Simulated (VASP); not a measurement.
**Cu2O: band edges, masses and strain**

Aim: the gap of Cu2O, the masses at its band edges and their response to strain. The start is a cell from a database of measured crystal structures.

Method: PBEsol; plane waves and PAW (Cu, O), in the first sound run; inputs show where later runs differ, in VASP 6.6.1.

The experiments to compare with:

“Importance of surface oxygen vacancies for ultrafast hot carrier relaxation and transport in Cu2O” (2021, arxiv:2103.03167) quotes from earlier work for Cu2O, cuprite (literature value for bulk): band gap (direct band gap, experimental column) 2.17 eV.

The database entry behind the starting cell differs from later determinations by our own check (0.1 to 0.3 % short, probably kX units), so it need not match the best structure at ambient conditions.

## 1. Starting point

The structure is cubic, space group Pn-3m (No. 224). Conventional cell: a = 4.260 Å, b = 4.260 Å, c = 4.260 Å, α = 90.00°, β = 90.00°, γ = 90.00°. Nearest to Cu lie 2 O at 1.84 Å. Nearest to O lie 4 Cu at 1.84 Å. Farther neighbours and most contacts between anions are not listed.

Coordinates:

```
Cu O
1.0
     4.26000    0.00000    0.00000
     0.00000    4.26000    0.00000
     0.00000    0.00000    4.26000
Cu O
4 2
Direct
  0.25000 0.25000 0.25000
  0.25000 0.75000 0.75000
  0.75000 0.75000 0.25000
  0.75000 0.25000 0.75000
  0.00000 0.00000 0.00000
  0.50000 0.50000 0.50000
```

## 2. Relaxation of the atoms

The cell is kept as given; the atoms are relaxed first, so that no residual force shifts the band edges.

INCAR reads:

```
SYSTEM = Cu2O
PREC = Accurate
ENCUT = 520
EDIFF = 1E-06
NELM = 100
ISMEAR = 0
SIGMA = 0.02
LREAL = .FALSE.
ALGO = Normal
GGA = PS
NBANDS = 34
LORBIT = 11
LWAVE = .FALSE.
LCHARG = .FALSE.
KPAR = 4
IBRION = 2
NSW = 40
ISIF = 2
EDIFFG = -0.005
```

POSCAR reads:

```
Cu2O
1.0
    4.2600000000      0.0000000000      0.0000000000
    0.0000000000      4.2600000000      0.0000000000
    0.0000000000      0.0000000000      4.2600000000
Cu O
4 2
Direct
    0.2500000000      0.2500000000      0.2500000000
    0.2500000000      0.7500000000      0.7500000000
    0.7500000000      0.7500000000      0.2500000000
    0.7500000000      0.2500000000      0.7500000000
    0.0000000000      0.0000000000      0.0000000000
    0.5000000000      0.5000000000      0.5000000000
```

KPOINTS reads:

```
Automatic mesh
0
Gamma
6 6 6
0 0 0
```

PAW data sets: Cu and O (PBE family, release 64).

Launch:

```bash
> mpirun -np 4 vasp_std
```

Log:

```text
[banner, memory and clock lines left out]
running    4 mpi-ranks, on    1 nodes
 distrk:  each k-point on    1 cores,    4 groups
 distr:  one band on    1 cores,    1 groups

 POSCAR found type information on POSCAR CuO
 POSCAR found :  2 types and       6 ions
|                                                                             |
|               ----> ADVICE to this user running VASP <----                  |
|                                                                             |
|     You enforced a specific xc type in the INCAR file but a different       |
|     [... a line on the potential file left out ...]
|     I HOPE YOU KNOW WHAT YOU ARE DOING!                                     |
|                                                                             |

 LDA part: xc-table for (Slater+PW92), standard interpolation
 POSCAR, INCAR and KPOINTS ok, starting setup
 FFT: planning ... GRIDC
 FFT: planning ... GRID_SOFT
 FFT: planning ... GRID
 WAVECAR not read
 entering main loop
       N       E                     dE             d eps       ncg     rms          rms(c)
DAV:   1     0.536206336680E+03    0.53621E+03   -0.25558E+04  1360   0.259E+03
DAV:   2     0.596410079497E+02   -0.47657E+03   -0.46162E+03  1370   0.479E+02
DAV:   3    -0.298263388762E+02   -0.89467E+02   -0.86142E+02  1876   0.229E+02
DAV:   4    -0.361622653014E+02   -0.63359E+01   -0.62287E+01  2084   0.682E+01
DAV:   5    -0.362329743073E+02   -0.70709E-01   -0.70619E-01  1922   0.894E+00    0.193E+01
DAV:   6    -0.338618191684E+02    0.23712E+01   -0.70183E+01  1754   0.158E+02    0.135E+01
DAV:   7    -0.298652118034E+02    0.39966E+01   -0.16624E+01  1772   0.101E+02    0.329E+00
DAV:   8    -0.299729722425E+02   -0.10776E+00   -0.22075E+00  1856   0.980E+00    0.157E+00
DAV:   9    -0.299456981176E+02    0.27274E-01   -0.14293E-01  1896   0.502E+00    0.901E-01
DAV:  10    -0.299328817325E+02    0.12816E-01   -0.71767E-02  1880   0.498E+00    0.277E-01
DAV:  11    -0.299315575161E+02    0.13242E-02   -0.71164E-03  2098   0.109E+00    0.487E-02
DAV:  12    -0.299315580820E+02   -0.56588E-06   -0.71194E-04  1718   0.269E-01    0.319E-02
DAV:  13    -0.299315546036E+02    0.34784E-05   -0.21459E-04  1808   0.232E-01    0.152E-02
DAV:  14    -0.299315510551E+02    0.35485E-05   -0.22487E-05  1840   0.104E-01    0.424E-03
DAV:  15    -0.299315508029E+02    0.25225E-06   -0.81546E-07   788   0.167E-02
   1 F= -.29931551E+02 E0= -.29931551E+02  d E =-.299316E+02
 curvature:   0.00 expect dE= 0.000E+00 dE for cont linesearch  0.000E+00
 trial: gam= 0.00000 g(F)=  0.839E-56 g(S)=  0.000E+00 ort = 0.000E+00 (trialstep = 0.100E+01)
 search vector abs. value=  0.100E-09
 reached required accuracy - stopping structural energy minimisation
```

Run time: 8.8 s. Hardware: 4 MPI ranks of AMD EPYC 9R45, shared host; peak memory 0.68 GiB; 33 s of CPU time.

Lines that name or quote the potential files are left out of all logs, and their timing lines are given in words.

From OUTCAR (step 2):

```text
ion  position               nearest neighbor table
   1  0.250  0.250  0.250-   5 1.84   6 1.84
   2  0.250  0.750  0.750-   5 1.84   6 1.84
   3  0.750  0.750  0.250-   5 1.84   6 1.84
   4  0.750  0.250  0.750-   5 1.84   6 1.84
   5  0.000  0.000  0.000-   1 1.84   2 1.84   3 1.84   4 1.84
   6  0.500  0.500  0.500-   1 1.84   2 1.84   3 1.84   4 1.84

  LATTYP: Found a simple cubic cell.
 ALAT       =     4.2600000000

 Subroutine GETGRP returns: Found 48 space group operations
 (whereof 24 operations were pure point group operations)

The static configuration has the point symmetry T_d .
 The point group associated with its full space group is O_h .

 Found     20 irreducible k-points:

   k-points           NKPTS =     20   k-points in BZ     NKDIM =     20   number of bands    NBANDS=     34

   dimension x,y,z NGX =    32 NGY =   32 NGZ =   32
   dimension x,y,z NGXF=    64 NGYF=   64 NGZF=   64

   ENCUT  =  520.0 eV  38.22 Ry    6.18 a.u.   7.92  7.92  7.92*2*pi/ulx,y,z

   NELECT =      56.0000    total number of electrons

 k-points in reciprocal lattice and weights: Automatic mesh
   0.00000000  0.00000000  0.00000000       0.005
   0.16666667  0.00000000  0.00000000       0.028
   0.33333333  0.00000000  0.00000000       0.028
   0.50000000  0.00000000  0.00000000       0.014
   0.16666667  0.16666667  0.00000000       0.056
   0.33333333  0.16666667  0.00000000       0.111
   0.50000000  0.16666667  0.00000000       0.056
   0.33333333  0.33333333  0.00000000       0.056
   0.50000000  0.33333333  0.00000000       0.056
[...]
0.50000000  0.50000000  0.33333333       0.028
   0.50000000  0.50000000  0.50000000       0.005

 average (electrostatic) potential at core
       1 -65.9193       2 -65.9193       3 -65.9193       4 -65.9193       5 -72.0215
       6 -72.0215

 E-fermi :   4.6918

 k-point     1 :       0.0000    0.0000    0.0000
  band No.  band energies     occupation
    ...
     24       3.0396      2.00000
     25       3.0396      2.00000
     26       4.6097      2.00000
     27       4.6097      2.00000
     28       4.6097      2.00000
     29       5.1008      0.00000
     30       5.7863      0.00000
     31       5.7863      0.00000
     32      12.5048      0.00000
     33      12.5048      0.00000
    ...

 k-point     2 :       0.1667    0.0000    0.0000
  band No.  band energies     occupation
    ...
     24       3.0188      2.00000
     25       3.0188      2.00000
     26       3.7377      2.00000
     27       4.5407      2.00000
     28       4.5407      2.00000
     29       5.3440      0.00000
     30       6.2257      0.00000
     31       6.7157      0.00000
     32      12.0273      0.00000
     33      12.3734      0.00000
    ...

 k-point     3 :       0.3333    0.0000    0.0000
  band No.  band energies     occupation
    ...
     24       2.9425      2.00000
     25       3.2091      2.00000
     26       3.2091      2.00000
     27       4.3547      2.00000
     28       4.3547      2.00000
     29       6.0042      0.00000
     30       7.3083      0.00000
     31       7.3266      0.00000
     32      10.5738      0.00000
     33      12.1144      0.00000
    ...

  Total       -1.1697480     -1.1697480     -1.1697480     -0.0000000     -0.0000000      0.0000000
  in kB      -24.2423156    -24.2423156    -24.2423156     -0.0000000     -0.0000000      0.0000000
  external PRESSURE =     -24.2423156 kB  Pullay stress =       0.0000000 kB

  energy-cutoff  :      520.00
  volume of cell :       77.31
      direct lattice vectors                 reciprocal lattice vectors
     4.260000000  0.000000000  0.000000000     0.234741784  0.000000000  0.000000000
     0.000000000  4.260000000  0.000000000     0.000000000  0.234741784  0.000000000
     0.000000000  0.000000000  4.260000000     0.000000000  0.000000000  0.234741784

 POSITION                                       TOTAL-FORCE (eV/Angst)
 -----------------------------------------------------------------------------------
      1.06500      1.06500      1.06500         0.000000      0.000000      0.000000
      1.06500      3.19500      3.19500        -0.000000      0.000000     -0.000000
      3.19500      3.19500      1.06500         0.000000     -0.000000      0.000000
      3.19500      1.06500      3.19500        -0.000000      0.000000     -0.000000
      0.00000      0.00000      0.00000        -0.000000     -0.000000     -0.000000
      2.13000      2.13000      2.13000        -0.000000     -0.000000     -0.000000
 -----------------------------------------------------------------------------------
    total drift:                               -0.000000      0.000000      0.000000

  FREE ENERGIE OF THE ION-ELECTRON SYSTEM (eV)
  ---------------------------------------------------
  free  energy   TOTEN  =       -29.9315508029 eV

  energy  without entropy=      -29.9315508028  energy(sigma->0) =      -29.93155080

 reached required accuracy - stopping structural energy minimisation

 total charge
# of ion       s       p       d       tot
------------------------------------------
    1        0.428   0.331   9.222   9.980
    2        0.428   0.331   9.222   9.980
    3        0.428   0.331   9.222   9.980
    4        0.428   0.331   9.222   9.980
    5        1.538   3.465   0.000   5.004
    6        1.538   3.465   0.000   5.004
--------------------------------------------------
tot          4.788   8.253  36.887  49.928

[... 3 further parts left out ...]
```

CONTCAR:

```
Cu2O
   1.00000000000000
     4.2599999999999998    0.0000000000000000    0.0000000000000000
     0.0000000000000000    4.2599999999999998    0.0000000000000000
     0.0000000000000000    0.0000000000000000    4.2599999999999998
  Cu              O
     4     2
Direct
     0.2500000000000000    0.2500000000000000    0.2500000000000000
     0.2500000000000000    0.7500000000000000    0.7500000000000000
     0.7500000000000000    0.7500000000000000    0.2500000000000000
     0.7500000000000000    0.2500000000000000    0.7500000000000000
     0.0000000000000000    0.0000000000000000    0.0000000000000000
     0.5000000000000000    0.5000000000000000    0.5000000000000000
```

The gap is read on the k-mesh alone, so it is an upper bound where the band edges lie off the mesh. The PAW data sets were made with PBE, which is usual practice but a small mismatch for other functionals. The run keeps the 48 symmetry operations of its start, so it cannot find a distortion of lower symmetry.

The forces vanish from the start, and no atom moves.

Numbers from this step:

- SCF cycles: 15
- electrons: 56
- bands: 34
- irreducible k-points: 20
- symmetry operations: 48
- free energy (TOTEN): -29.93 eV
- Fermi energy: 4.692 eV
- pressure: -2.424 GPa
- metallic: no
- valence top at k: 0, 0, 0
- conduction bottom at k: 0, 0, 0
- least direct gap at k: 0, 0, 0
- gap on the k-mesh: 0.4911 eV
- least direct gap on the k-mesh: 0.4911 eV

## 3. Bands on a dense mesh

A dense even mesh and a path are solved together, since either alone can miss a band edge.

INCAR: that of step 2 with these lines changed.

```diff
@@ -10,3 +10,3 @@
 GGA = PS
-NBANDS = 34
+NBANDS = 44
 LORBIT = 11
@@ -15,5 +15,2 @@
 KPAR = 4
-IBRION = 2
-NSW = 40
 ISIF = 2
-EDIFFG = -0.005
```

POSCAR is that of step 2.

KPOINTS reads:

```
Automatic mesh
0
Gamma
10 10 10
0 0 0
```

KPOINTS_OPT reads:

```
Line mode
24
Line-mode
Reciprocal
  0.00000000   0.00000000   0.00000000 GAMMA
  0.00000000   0.50000000   0.00000000 X

  0.00000000   0.50000000   0.00000000 X
  0.50000000   0.50000000   0.00000000 M

  0.50000000   0.50000000   0.00000000 M
  0.00000000   0.00000000   0.00000000 GAMMA

  0.00000000   0.00000000   0.00000000 GAMMA
  0.50000000   0.50000000   0.50000000 R

  0.50000000   0.50000000   0.50000000 R
  0.00000000   0.50000000   0.00000000 X

  0.50000000   0.50000000   0.00000000 M
  0.50000000   0.50000000   0.50000000 R
```

Launch:

```bash
> mpirun -np 4 vasp_std
```

Log:

```text
[banner, memory and clock lines left out]
running    4 mpi-ranks, on    1 nodes
 distrk:  each k-point on    1 cores,    4 groups
 distr:  one band on    1 cores,    1 groups

 POSCAR found type information on POSCAR CuO
 POSCAR found :  2 types and       6 ions
 [... a notice as in an earlier step ...]

 LDA part: xc-table for (Slater+PW92), standard interpolation
 POSCAR, INCAR and KPOINTS ok, starting setup
 FFT: planning ... GRIDC
 FFT: planning ... GRID_SOFT
 FFT: planning ... GRID
 WAVECAR not read
 entering main loop
       N       E                     dE             d eps       ncg     rms          rms(c)
DAV:   1     0.556306933009E+03    0.55631E+03   -0.23520E+04  4976   0.200E+03
DAV:   2     0.643773564347E+02   -0.49193E+03   -0.45205E+03  4928   0.412E+02
DAV:   3    -0.303065998514E+02   -0.94684E+02   -0.87805E+02  5236   0.190E+02
DAV:   4    -0.361548901692E+02   -0.58483E+01   -0.57634E+01  6812   0.570E+01
DAV:   5    -0.362375227197E+02   -0.82633E-01   -0.82565E-01  6336   0.713E+00    0.193E+01
DAV:   6    -0.339456073087E+02    0.22919E+01   -0.43887E+01  6384   0.122E+02    0.135E+01
DAV:   7    -0.299486058926E+02    0.39970E+01   -0.12787E+01  6664   0.796E+01    0.281E+00
DAV:   8    -0.299660158256E+02   -0.17410E-01   -0.96341E-01  6888   0.605E+00    0.152E+00
DAV:   9    -0.299377755661E+02    0.28240E-01   -0.55671E-02  6196   0.269E+00    0.539E-01
DAV:  10    -0.299332949840E+02    0.44806E-02   -0.18371E-02  6856   0.198E+00    0.167E-01
DAV:  11    -0.299330891433E+02    0.20584E-03   -0.17993E-03  7308   0.480E-01    0.619E-02
DAV:  12    -0.299330268588E+02    0.62285E-04   -0.25117E-04  6776   0.167E-01    0.150E-02
DAV:  13    -0.299330277008E+02   -0.84200E-06   -0.49427E-05  6968   0.860E-02    0.625E-03
DAV:  14    -0.299330274482E+02    0.25254E-06   -0.43638E-06  5112   0.311E-02
   1 F= -.29933027E+02 E0= -.29933027E+02  d E =-.382831E-27
 Start KPOINTS_OPT (optional k-point list driver)
k-point batch [1-56\144]
       N       E                     dE             ncg
DAV:   1     0.332465265765E+05   -0.30556E+05     5060
DAV:   2     0.678921970981E+04   -0.26457E+05     4936
DAV:   3     0.164598159303E+04   -0.51432E+04     5248
DAV:   4     0.133368401623E+04   -0.31230E+03     6388
DAV:   5     0.132937493654E+04   -0.43091E+01     5964
DAV:   6     0.132928148219E+04   -0.93454E-01     6236
DAV:   7     0.132927804949E+04   -0.34327E-02     6096
DAV:   8     0.132927787788E+04   -0.17161E-03     5552
DAV:   9     0.132927786870E+04   -0.91744E-05     4464
DAV:  10     0.132927786760E+04   -0.11001E-05     3348
DAV:  11     0.132927786722E+04   -0.38474E-06     3152
[...]
k-point batch [113-144\144]
       N       E                     dE             ncg
DAV:   1     0.639456904275E+05   -0.37571E+05     2896
DAV:   2     0.488772017618E+05   -0.15068E+05     2816
DAV:   3     0.459853898180E+05   -0.28918E+04     2988
DAV:   4     0.458210738974E+05   -0.16432E+03     3632
DAV:   5     0.458184682227E+05   -0.26057E+01     3400
DAV:   6     0.458184050536E+05   -0.63169E-01     3472
DAV:   7     0.458184025235E+05   -0.25302E-02     3396
DAV:   8     0.458184023900E+05   -0.13350E-03     3192
DAV:   9     0.458184023827E+05   -0.72768E-05     2596
DAV:  10     0.458184023820E+05   -0.70335E-06     1928
```

Wall time 62 s (4 MPI ranks); peak memory 1.4 GiB.

OUTCAR, selected parts (step 3):

```text
 Found     56 irreducible k-points:

   k-points           NKPTS =     56   k-points in BZ     NKDIM =     56   number of bands    NBANDS=     44

   NELECT =      56.0000    total number of electrons

 E-fermi :   4.7535

 k-point     1 :       0.0000    0.0000    0.0000
  band No.  band energies     occupation
    ...
     24       3.0384      2.00000
     25       3.0384      2.00000
     26       4.6081      2.00000
     27       4.6081      2.00000
     28       4.6081      2.00000
     29       5.0991      0.00000
     30       5.7864      0.00000
     31       5.7864      0.00000
     32      12.5040      0.00000
     33      12.5040      0.00000
    ...

 k-point     2 :       0.1000    0.0000    0.0000
  band No.  band energies     occupation
    ...
     24       3.0289      2.00000
     25       3.0289      2.00000
     26       4.1764      2.00000
     27       4.5830      2.00000
     28       4.5830      2.00000
     29       5.1878      0.00000
     30       5.9522      0.00000
     31       6.2487      0.00000
     32      12.2653      0.00000
     33      12.4537      0.00000
    ...

  Total       -1.1245196     -1.1245196     -1.1245196      0.0000000      0.0000000      0.0000000
  in kB      -23.3049850    -23.3049850    -23.3049850      0.0000000      0.0000000      0.0000000
  external PRESSURE =     -23.3049850 kB  Pullay stress =       0.0000000 kB

 POSITION                                       TOTAL-FORCE (eV/Angst)
 -----------------------------------------------------------------------------------
      1.06500      1.06500      1.06500        -0.000000      0.000000     -0.000000
      1.06500      3.19500      3.19500         0.000000      0.000000     -0.000000
      3.19500      3.19500      1.06500         0.000000     -0.000000      0.000000
      3.19500      1.06500      3.19500        -0.000000     -0.000000     -0.000000
      0.00000      0.00000      0.00000         0.000000     -0.000000      0.000000
      2.13000      2.13000      2.13000         0.000000     -0.000000      0.000000
 -----------------------------------------------------------------------------------
    total drift:                               -0.000000      0.000000      0.000000

  FREE ENERGIE OF THE ION-ELECTRON SYSTEM (eV)
  ---------------------------------------------------
  free  energy   TOTEN  =       -29.9330274482 eV

  energy  without entropy=      -29.9330274482  energy(sigma->0) =      -29.93302745

 total charge
# of ion       s       p       d       tot
------------------------------------------
    1        0.428   0.331   9.222   9.980
    2        0.428   0.331   9.222   9.980
    3        0.428   0.331   9.222   9.980
    4        0.428   0.331   9.222   9.980
    5        1.538   3.465   0.000   5.004
    6        1.538   3.465   0.000   5.004
--------------------------------------------------
tot          4.787   8.254  36.886  49.927

[... 7 parts as in an earlier step ...]

[... 6 further parts left out ...]
```

This step gave:

```
SCF cycles                        : 14
bands                             : 44
irreducible k-points              : 56
Fermi energy                      : 4.753 eV
pressure                          : -2.330 GPa
least gap on mesh and path        : 0.4907 eV
least direct gap on mesh and path : 0.4910 eV
```

Electronic bands along the path, in eV, zero at the valence-band top; v1 is the highest filled band, c1 the lowest empty one:

```
          point     v4     v3     v2     v1    c1    c2    c3    c4
              Γ  -1.57   0.00   0.00   0.00  0.49  1.18  1.18  7.90
0.48 of the way  -1.56  -1.31  -0.14  -0.14  0.98  2.03  2.52  7.07
              X  -1.19  -1.19  -0.40  -0.40  2.23  2.23  4.18  4.18
0.52 of the way  -1.24  -1.24  -0.55  -0.55  2.18  2.18  3.86  3.86
              M  -1.20  -1.20  -0.66  -0.66  1.86  1.86  3.82  3.82
0.52 of the way  -1.51  -1.22  -0.56  -0.26  1.37  2.48  3.06  5.51
              Γ  -1.57   0.00   0.00   0.00  0.49  1.18  1.18  7.90
0.52 of the way  -1.46  -0.86  -0.86  -0.52  1.91  3.14  3.14  4.45
              R  -1.02  -0.57  -0.57  -0.57  2.40  2.40  2.40  4.85
0.52 of the way  -1.30  -1.10  -0.69  -0.57  2.28  2.82  3.09  4.43
              X  -1.19  -1.19  -0.40  -0.40  2.23  2.23  4.18  4.18
      jump to M  -1.20  -1.20  -0.66  -0.66  1.86  1.86  3.82  3.82
0.48 of the way  -0.97  -0.97  -0.87  -0.60  1.70  3.31  3.31  3.36
              R  -1.02  -0.57  -0.57  -0.57  2.40  2.40  2.40  4.85
```

Of the projections kept (Cu, O), the largest for each band there; the rest of the weight can lie on other orbitals:

```
point       v4       v3       v2       v1       c1       c2       c3       c4
    Γ  Cu 1.00  Cu 0.86  Cu 0.86  Cu 0.86  Cu 0.87  Cu 1.00  Cu 1.00  Cu 0.63
    X  Cu 0.84  Cu 0.84  Cu 0.87  Cu 0.87  Cu 0.64  Cu 0.64  Cu 1.00  Cu 1.00
    M  Cu 0.84  Cu 0.84  Cu 0.87  Cu 0.87  Cu 0.88  Cu 0.88  Cu 0.51  Cu 0.51
    Γ  Cu 1.00  Cu 0.86  Cu 0.86  Cu 0.86  Cu 0.87  Cu 1.00  Cu 1.00  Cu 0.63
    R  Cu 0.97  Cu 0.92  Cu 0.92  Cu 0.92  Cu 0.54  Cu 0.54  Cu 0.54  Cu 0.63
    X  Cu 0.84  Cu 0.84  Cu 0.87  Cu 0.87  Cu 0.64  Cu 0.64  Cu 1.00  Cu 1.00
```

At this level the gap is 0.49 eV. At -2.3 GPa the cell is away from the equilibrium volume of this level: left free, it would shrink.

[end of part 1 of 8]

[Lines on the potential files, build, host, timing and source positions are cut from VASP's logs without a mark.]

[Logs are printed without paths, hosts, clocks, repeated set-up lines and the standing remarks that a program may print on its own settings, such as how far it seeks lower states.]

[Hosts, paths, dates, database ids (printed as entryN), source tags and the programs' standing remarks are cut or masked in the printed files.]

[In band tables of VASP the shares of atoms and orbitals are scaled to a sum of 1 inside the atoms' spheres.]
